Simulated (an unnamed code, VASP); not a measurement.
## HgBr2: VASP beside the unnamed code

One calculation is typed for both programs; each brings its own data sets and cutoff. How far apart do they land? The structure shown is the end of the VASP relaxation below.

Calculated with the unnamed code; plane waves, with VASP 6.6.1 beside it; single point at r2SCAN and band structure at r2SCAN.

### Step 1. Starting point

The cell holds 9 atoms: 6 Br and 3 Hg. Its edges and angles: a = 7.184 Å, b = 7.184 Å, c = 18.169 Å, α = 90.0°, β = 90.0°, γ = 120.0°. It derives from HgBr2. As first built, before any earlier steps moved the atoms (in the runner's words): kind sheets cut from a layered crystal; sheets 1. Vacuum lies along c.

As a file:

```
Br Hg
1.0
     7.18384    0.00000    0.00000
    -3.59192    6.22139    0.00000
     0.00000    0.00000   18.16865
Br Hg
6 3
Cartesian
  -2.3925 4.1464 10.6393
  1.1952 6.2202 10.6393
  1.1973 2.0762 10.6393
  5.9854 2.0700 7.5296
  2.3985 4.1485 7.5296
  2.3919 0.0029 7.5296
  3.5919 2.0738 9.0769
  0.0000 4.1476 9.0834
  0.0000 0.0000 9.0899
```

### Step 2. VASP: relaxation, r2SCAN

This run makes the geometry at which the two programs are then compared.

Lines of VASP's logs that name or quote its potential files are left out.

Input file INCAR:

```
SYSTEM = HgBr2
PREC = Normal
ENCUT = 300
EDIFF = 1E-05
NELM = 120
ISMEAR = 0
SIGMA = 0.05
LREAL = .FALSE.
ALGO = Normal
METAGGA = R2SCAN
LASPH = .TRUE.
NBANDS = 48
LORBIT = 11
LWAVE = .FALSE.
LCHARG = .FALSE.
KPAR = 4
IBRION = 2
NSW = 40
ISIF = 2
EDIFFG = -0.03
POTIM = 0.4
MAXMIX = 40
IDIPOL = 3
LDIPOL = .TRUE.
DIPOL = 0.5 0.5 0.5
```

Input file POSCAR:

```
HgBr2
1.0
    7.1838422870      0.0000000000      0.0000000000
   -3.5919211430      6.2213899170      0.0000000000
    0.0000000000      0.0000000000     18.1686489108
Br Hg
6 3
Direct
    0.0052436670      0.6771743330      0.5872010060
    0.6719306670      0.9947563330      0.5872010060
    0.3228256670      0.3280693330      0.5872010060
    0.9922516670      0.3370843330      0.4127989940
    0.6629156670      0.6551673330      0.4127989940
    0.3448326670      0.0077483330      0.4127989940
    0.6666666670      0.3333333330      0.5118511390
    0.3333333330      0.6666666670      0.4979327810
    0.0000000000      0.0000000000      0.4901121830
```

Input file KPOINTS:

```
Automatic mesh
0
Gamma
6 6 1
0 0 0
```

The projector-augmented-wave data sets are Br and Hg (PBE family, release 64).

Command:

```console
> mpirun -np 4 vasp_std
```

Numbers of over 12 decimals in the logs are rounded to 6 here.

The log of the run:

```text
[banner, memory and clock lines left out]
running    4 mpi-ranks, on    1 nodes
 distrk:  each k-point on    1 cores,    4 groups
 distr:  one band on    1 cores,    1 groups

 POSCAR found type information on POSCAR BrHg
 POSCAR found :  2 types and       9 ions
|                                                                             |
|               ----> ADVICE to this user running VASP <----                  |
|                                                                             |
|     You enforced a specific xc type in the INCAR file but a different       |
|     [... a line on the potential file left out ...]
|     I HOPE YOU KNOW WHAT YOU ARE DOING!                                     |
|                                                                             |

 LDA part: xc-table for (None), standard interpolation
 POSCAR, INCAR and KPOINTS ok, starting setup
 FFT: planning ... GRIDC
 FFT: planning ... GRID_SOFT
 FFT: planning ... GRID
 WAVECAR not read
 entering main loop
       N       E                     dE             d eps       ncg     rms          rms(c)
DAV:   1     0.343814699882E+03    0.34381E+03   -0.21484E+04   800   0.800E+02
DAV:   2    -0.181410675249E+03   -0.52523E+03   -0.51129E+03  1088   0.226E+02
DAV:   3    -0.252485450452E+03   -0.71075E+02   -0.70381E+02   824   0.888E+01
DAV:   4    -0.254214879244E+03   -0.17294E+01   -0.17248E+01   912   0.151E+01
DAV:   5    -0.254248875035E+03   -0.33996E-01   -0.33992E-01   904   0.191E+00    0.113E+01
DAV:   6    -0.232069016780E+03    0.22180E+02   -0.12331E+01   840   0.310E+01    0.164E+01
DAV:   7    -0.232141108026E+03   -0.72091E-01   -0.10617E+00   896   0.497E+00    0.164E+01
DAV:   8    -0.232312443431E+03   -0.17134E+00   -0.16303E-01   888   0.246E+00    0.179E+01
DAV:   9    -0.232992913651E+03   -0.68047E+00   -0.79055E+00   808   0.154E+01    0.157E+01
DAV:  10    -0.232331047671E+03    0.66187E+00   -0.13208E+00   800   0.798E+00    0.126E+01
DAV:  11    -0.232262733922E+03    0.68314E-01   -0.83757E-02   880   0.128E+00    0.106E+01
DAV:  12    -0.232258942498E+03    0.37914E-02   -0.35303E-03   872   0.233E-01    0.103E+01
DAV:  13    -0.232216044027E+03    0.42898E-01   -0.16823E-02   928   0.816E-01    0.919E+00
DAV:  14    -0.232103560333E+03    0.11248E+00   -0.26192E-01   912   0.316E+00    0.505E+00
[...]
DAV:  18    -0.232093163972E+03    0.43498E-02   -0.22908E-02   832   0.589E-01    0.115E+00
DAV:  19    -0.232089907791E+03    0.32562E-02   -0.22658E-02   888   0.908E-01    0.320E-01
DAV:  20    -0.232090493051E+03   -0.58526E-03   -0.33751E-03   864   0.263E-01    0.405E-01
DAV:  21    -0.232090853296E+03   -0.36025E-03   -0.97275E-04   848   0.198E-01    0.193E-01
DAV:  22    -0.232091348464E+03   -0.49517E-03   -0.85342E-04   928   0.157E-01    0.106E-01
DAV:  23    -0.232091484384E+03   -0.13592E-03   -0.15787E-04   856   0.604E-02    0.975E-02
DAV:  24    -0.232091512446E+03   -0.28062E-04   -0.17885E-05   608   0.267E-02    0.125E-01
DAV:  25    -0.232091509548E+03    0.28981E-05   -0.12967E-05   608   0.249E-02
   1 F= -.23209151E+03 E0= -.23209151E+03  d E =-.232092E+03
[... from here on, the cycles between the ionic steps are left out ...]
   2 F= -.23209824E+03 E0= -.23209824E+03  d E =-.673474E-02
   3 F= -.23211022E+03 E0= -.23211022E+03  d E =-.187154E-01
   4 F= -.23211164E+03 E0= -.23211164E+03  d E =-.201329E-01
   5 F= -.23211249E+03 E0= -.23211249E+03  d E =-.850619E-03
   6 F= -.23211480E+03 E0= -.23211480E+03  d E =-.315567E-02
   7 F= -.23211859E+03 E0= -.23211859E+03  d E =-.694276E-02
   8 F= -.23212315E+03 E0= -.23212315E+03  d E =-.115085E-01
   9 F= -.23211901E+03 E0= -.23211901E+03  d E =-.737228E-02
  10 F= -.23212374E+03 E0= -.23212374E+03  d E =-.120946E-01
  11 F= -.23212524E+03 E0= -.23212524E+03  d E =-.150369E-02
 ZBRENT: can't locate minimum, use default step
 trial-energy change:   -0.001504  1 .order   -0.001390   -0.001553   -0.001227
 step:   7.8416(harm=  9.3342)  dis= 0.04330  next Energy=  -232.127435 (dE=-0.370E-02)
 bond charge predicted
       N       E                     dE             d eps       ncg     rms          rms(c)
DAV:   1    -0.232065425217E+03    0.59807E-01   -0.23172E+01   768   0.182E+01    0.676E-01
DAV:   2    -0.232126658088E+03   -0.61233E-01   -0.19279E-01   800   0.198E+00    0.126E-01
DAV:   3    -0.232127056378E+03   -0.39829E-03   -0.28461E-03   840   0.239E-01    0.317E-02
DAV:   4    -0.232127120284E+03   -0.63905E-04   -0.74806E-05   760   0.512E-02    0.298E-02
DAV:   5    -0.232127105674E+03    0.14610E-04   -0.69020E-06   600   0.160E-02    0.320E-02
DAV:   6    -0.232127099326E+03    0.63472E-05   -0.49248E-06   536   0.140E-02
  12 F= -.23212710E+03 E0= -.23212710E+03  d E =-.336230E-02
 curvature: -17.30 expect dE=-0.640E-03 dE for cont linesearch -0.501E-05
 trial: gam=-0.00741 g(F)=  0.370E-04 g(S)=  0.000E+00 ort = 0.298E-04 (trialstep = 0.314E+01)
 search vector abs. value=  0.367E-04
 reached required accuracy - stopping structural energy minimisation
```

OUTCAR, selected parts (step 2):

```text
ion  position               nearest neighbor table
   1  0.005  0.677  0.587-   7 2.81   8 2.89   9 2.93
   2  0.672  0.995  0.587-   7 2.81   8 2.89   9 2.93
   3  0.323  0.328  0.587-   7 2.81   8 2.89   9 2.93
   4  0.992  0.337  0.413-   9 2.82   8 2.86   7 2.94
   5  0.663  0.655  0.413-   9 2.82   8 2.86   7 2.94
   6  0.345  0.008  0.413-   9 2.82   8 2.86   7 2.94
   7  0.667  0.333  0.512-   2 2.81   1 2.81   3 2.81   5 2.94   6 2.94   4 2.94
   8  0.333  0.667  0.498-   6 2.86   4 2.86   5 2.86   1 2.89   2 2.89   3 2.89
   9  0.000  0.000  0.490-   4 2.82   5 2.82   6 2.82   2 2.93   3 2.93   1 2.93

  LATTYP: Found a hexagonal cell.
 ALAT       =     7.1838422870
 C/A-ratio  =     2.5290990789

 Subroutine GETGRP returns: Found  3 space group operations
 (whereof  3 operations were pure point group operations)

The static configuration has the point symmetry C_3 .

 Found      8 irreducible k-points:

   k-points           NKPTS =      8   k-points in BZ     NKDIM =      8   number of bands    NBANDS=     48

   dimension x,y,z NGX =    30 NGY =   30 NGZ =   80
   dimension x,y,z NGXF=    60 NGYF=   60 NGZF=  160

   ENCUT  =  300.0 eV  22.05 Ry    4.70 a.u.  10.15 10.15 25.66*2*pi/ulx,y,z

   NELECT =      78.0000    total number of electrons

 k-points in reciprocal lattice and weights: Automatic mesh
   0.00000000  0.00000000  0.00000000       0.028
   0.16666667 -0.00000000  0.00000000       0.167
   0.33333333 -0.00000000  0.00000000       0.167
   0.50000000  0.00000000  0.00000000       0.083
   0.16666667  0.16666667  0.00000000       0.167
   0.33333333  0.16666667  0.00000000       0.167
  -0.33333333  0.50000000  0.00000000       0.167
   0.33333333  0.33333333  0.00000000       0.056

 dipolmoment           0.000000      0.000000      0.001360 electrons x Angstroem

 average (electrostatic) potential at core
       1 -73.9082       2 -73.9082       3 -73.9082       4 -73.9141       5 -73.9141
       6 -73.9141       7 -51.9523       8 -51.9544       9 -51.9528

 E-fermi :  -4.8503

 k-point     1 :       0.0000    0.0000    0.0000
  band No.  band energies     occupation
    ...
     35      -5.4395      2.00000
     36      -5.4369      2.00000
     37      -5.4368      2.00000
     38      -5.0970      2.00000
     39      -5.0970      2.00000
     40      -2.6557      0.00000
     41      -1.8671      0.00000
     42      -1.8625      0.00000
     43       0.5823      0.00000
     44       2.2486      0.00000
    ...

 k-point     2 :       0.1667   -0.0000    0.0000
  band No.  band energies     occupation
    ...
     35      -5.4741      2.00000
     36      -5.3516      2.00000
     37      -5.3361      2.00000
     38      -5.2908      2.00000
     39      -5.1302      2.00000
     40      -2.4555      0.00000
     41      -1.9495      0.00000
     42      -1.9013      0.00000
     43       0.9041      0.00000
     44       2.2394      0.00000
    ...

 k-point     3 :       0.3333   -0.0000    0.0000
  band No.  band energies     occupation
    ...
     35      -5.4915      2.00000
     36      -5.3173      2.00000
     37      -5.3147      2.00000
     38      -5.3102      2.00000
     39      -5.2574      2.00000
     40      -2.1877      0.00000
     41      -2.1191      0.00000
     42      -1.9347      0.00000
     43       1.6182      0.00000
     44       1.7746      0.00000
    ...

  Total       -2.0245260     -2.0245260     -0.4836919      0.0000003      0.0000000     -0.0000000
  in kB       -3.9945429     -3.9945429     -0.9543607      0.0000007      0.0000000     -0.0000000
  external PRESSURE =      -2.9811488 kB  Pullay stress =       0.0000000 kB

  energy-cutoff  :      300.00
  volume of cell :      812.02
      direct lattice vectors                 reciprocal lattice vectors
     7.183842287  0.000000000  0.000000000     0.139201274  0.080367893  0.000000000
    -3.591921143  6.221389917  0.000000000     0.000000000  0.160735786  0.000000000
     0.000000000  0.000000000 18.168648911     0.000000000  0.000000000  0.055039866

 POSITION                                       TOTAL-FORCE (eV/Angst)
 -----------------------------------------------------------------------------------
     -2.39253      4.14637     10.63930        -0.004795     -0.003029     -0.007064
      1.19520      6.22020     10.63930        -0.000226      0.005667     -0.007064
      1.19733      2.07621     10.63930         0.005020     -0.002638     -0.007064
      5.98537      2.06996      7.52964         0.009653      0.008186      0.000506
      2.39852      4.14851      7.52964        -0.011915      0.004267      0.000506
      2.39187      0.00292      7.52964         0.002262     -0.012453      0.000506
      3.59192      2.07380      9.07689        -0.000000     -0.000000      0.013203
     -0.00000      4.14759      9.08344        -0.000000     -0.000000     -0.000996
      7.18384      0.00000      9.08988        -0.000000     -0.000000      0.007466
 -----------------------------------------------------------------------------------
    total drift:                               -0.000009      0.000013      0.000234

  FREE ENERGIE OF THE ION-ELECTRON SYSTEM (eV)
  ---------------------------------------------------
  free  energy   TOTEN  =      -232.1270993263 eV

  energy  without entropy=     -232.1270993263  energy(sigma->0) =     -232.12709933

 reached required accuracy - stopping structural energy minimisation

 vacuum level on the upper side and lower side of the slab         2.284         2.280

 total charge
# of ion       s       p       d       tot
------------------------------------------
    1        1.615   3.216   0.014   4.845
    2        1.615   3.216   0.014   4.845
    3        1.615   3.216   0.014   4.845
    4        1.615   3.216   0.014   4.845
    5        1.615   3.216   0.014   4.845
    6        1.615   3.216   0.014   4.845
    7        0.547   0.256   9.460  10.263
    8        0.547   0.255   9.460  10.262
    9        0.547   0.256   9.460  10.263
--------------------------------------------------
tot         11.331  20.064  28.464  59.859

[... 3 further parts left out ...]
```

The run keeps the 3 symmetry operations of its start, so it cannot find a distortion of lower symmetry.

[end of part 1 of 2]

[Lines on the potential files, build, host, timing and source positions are cut from VASP's logs without a mark.]

[Logs are printed without paths, hosts, clocks, repeated set-up lines and the standing remarks that a program may print on its own settings, such as how far it seeks lower states.]

[Hosts, paths, dates, database ids (printed as entryN), source tags and the programs' standing remarks are cut or masked in the printed files.]
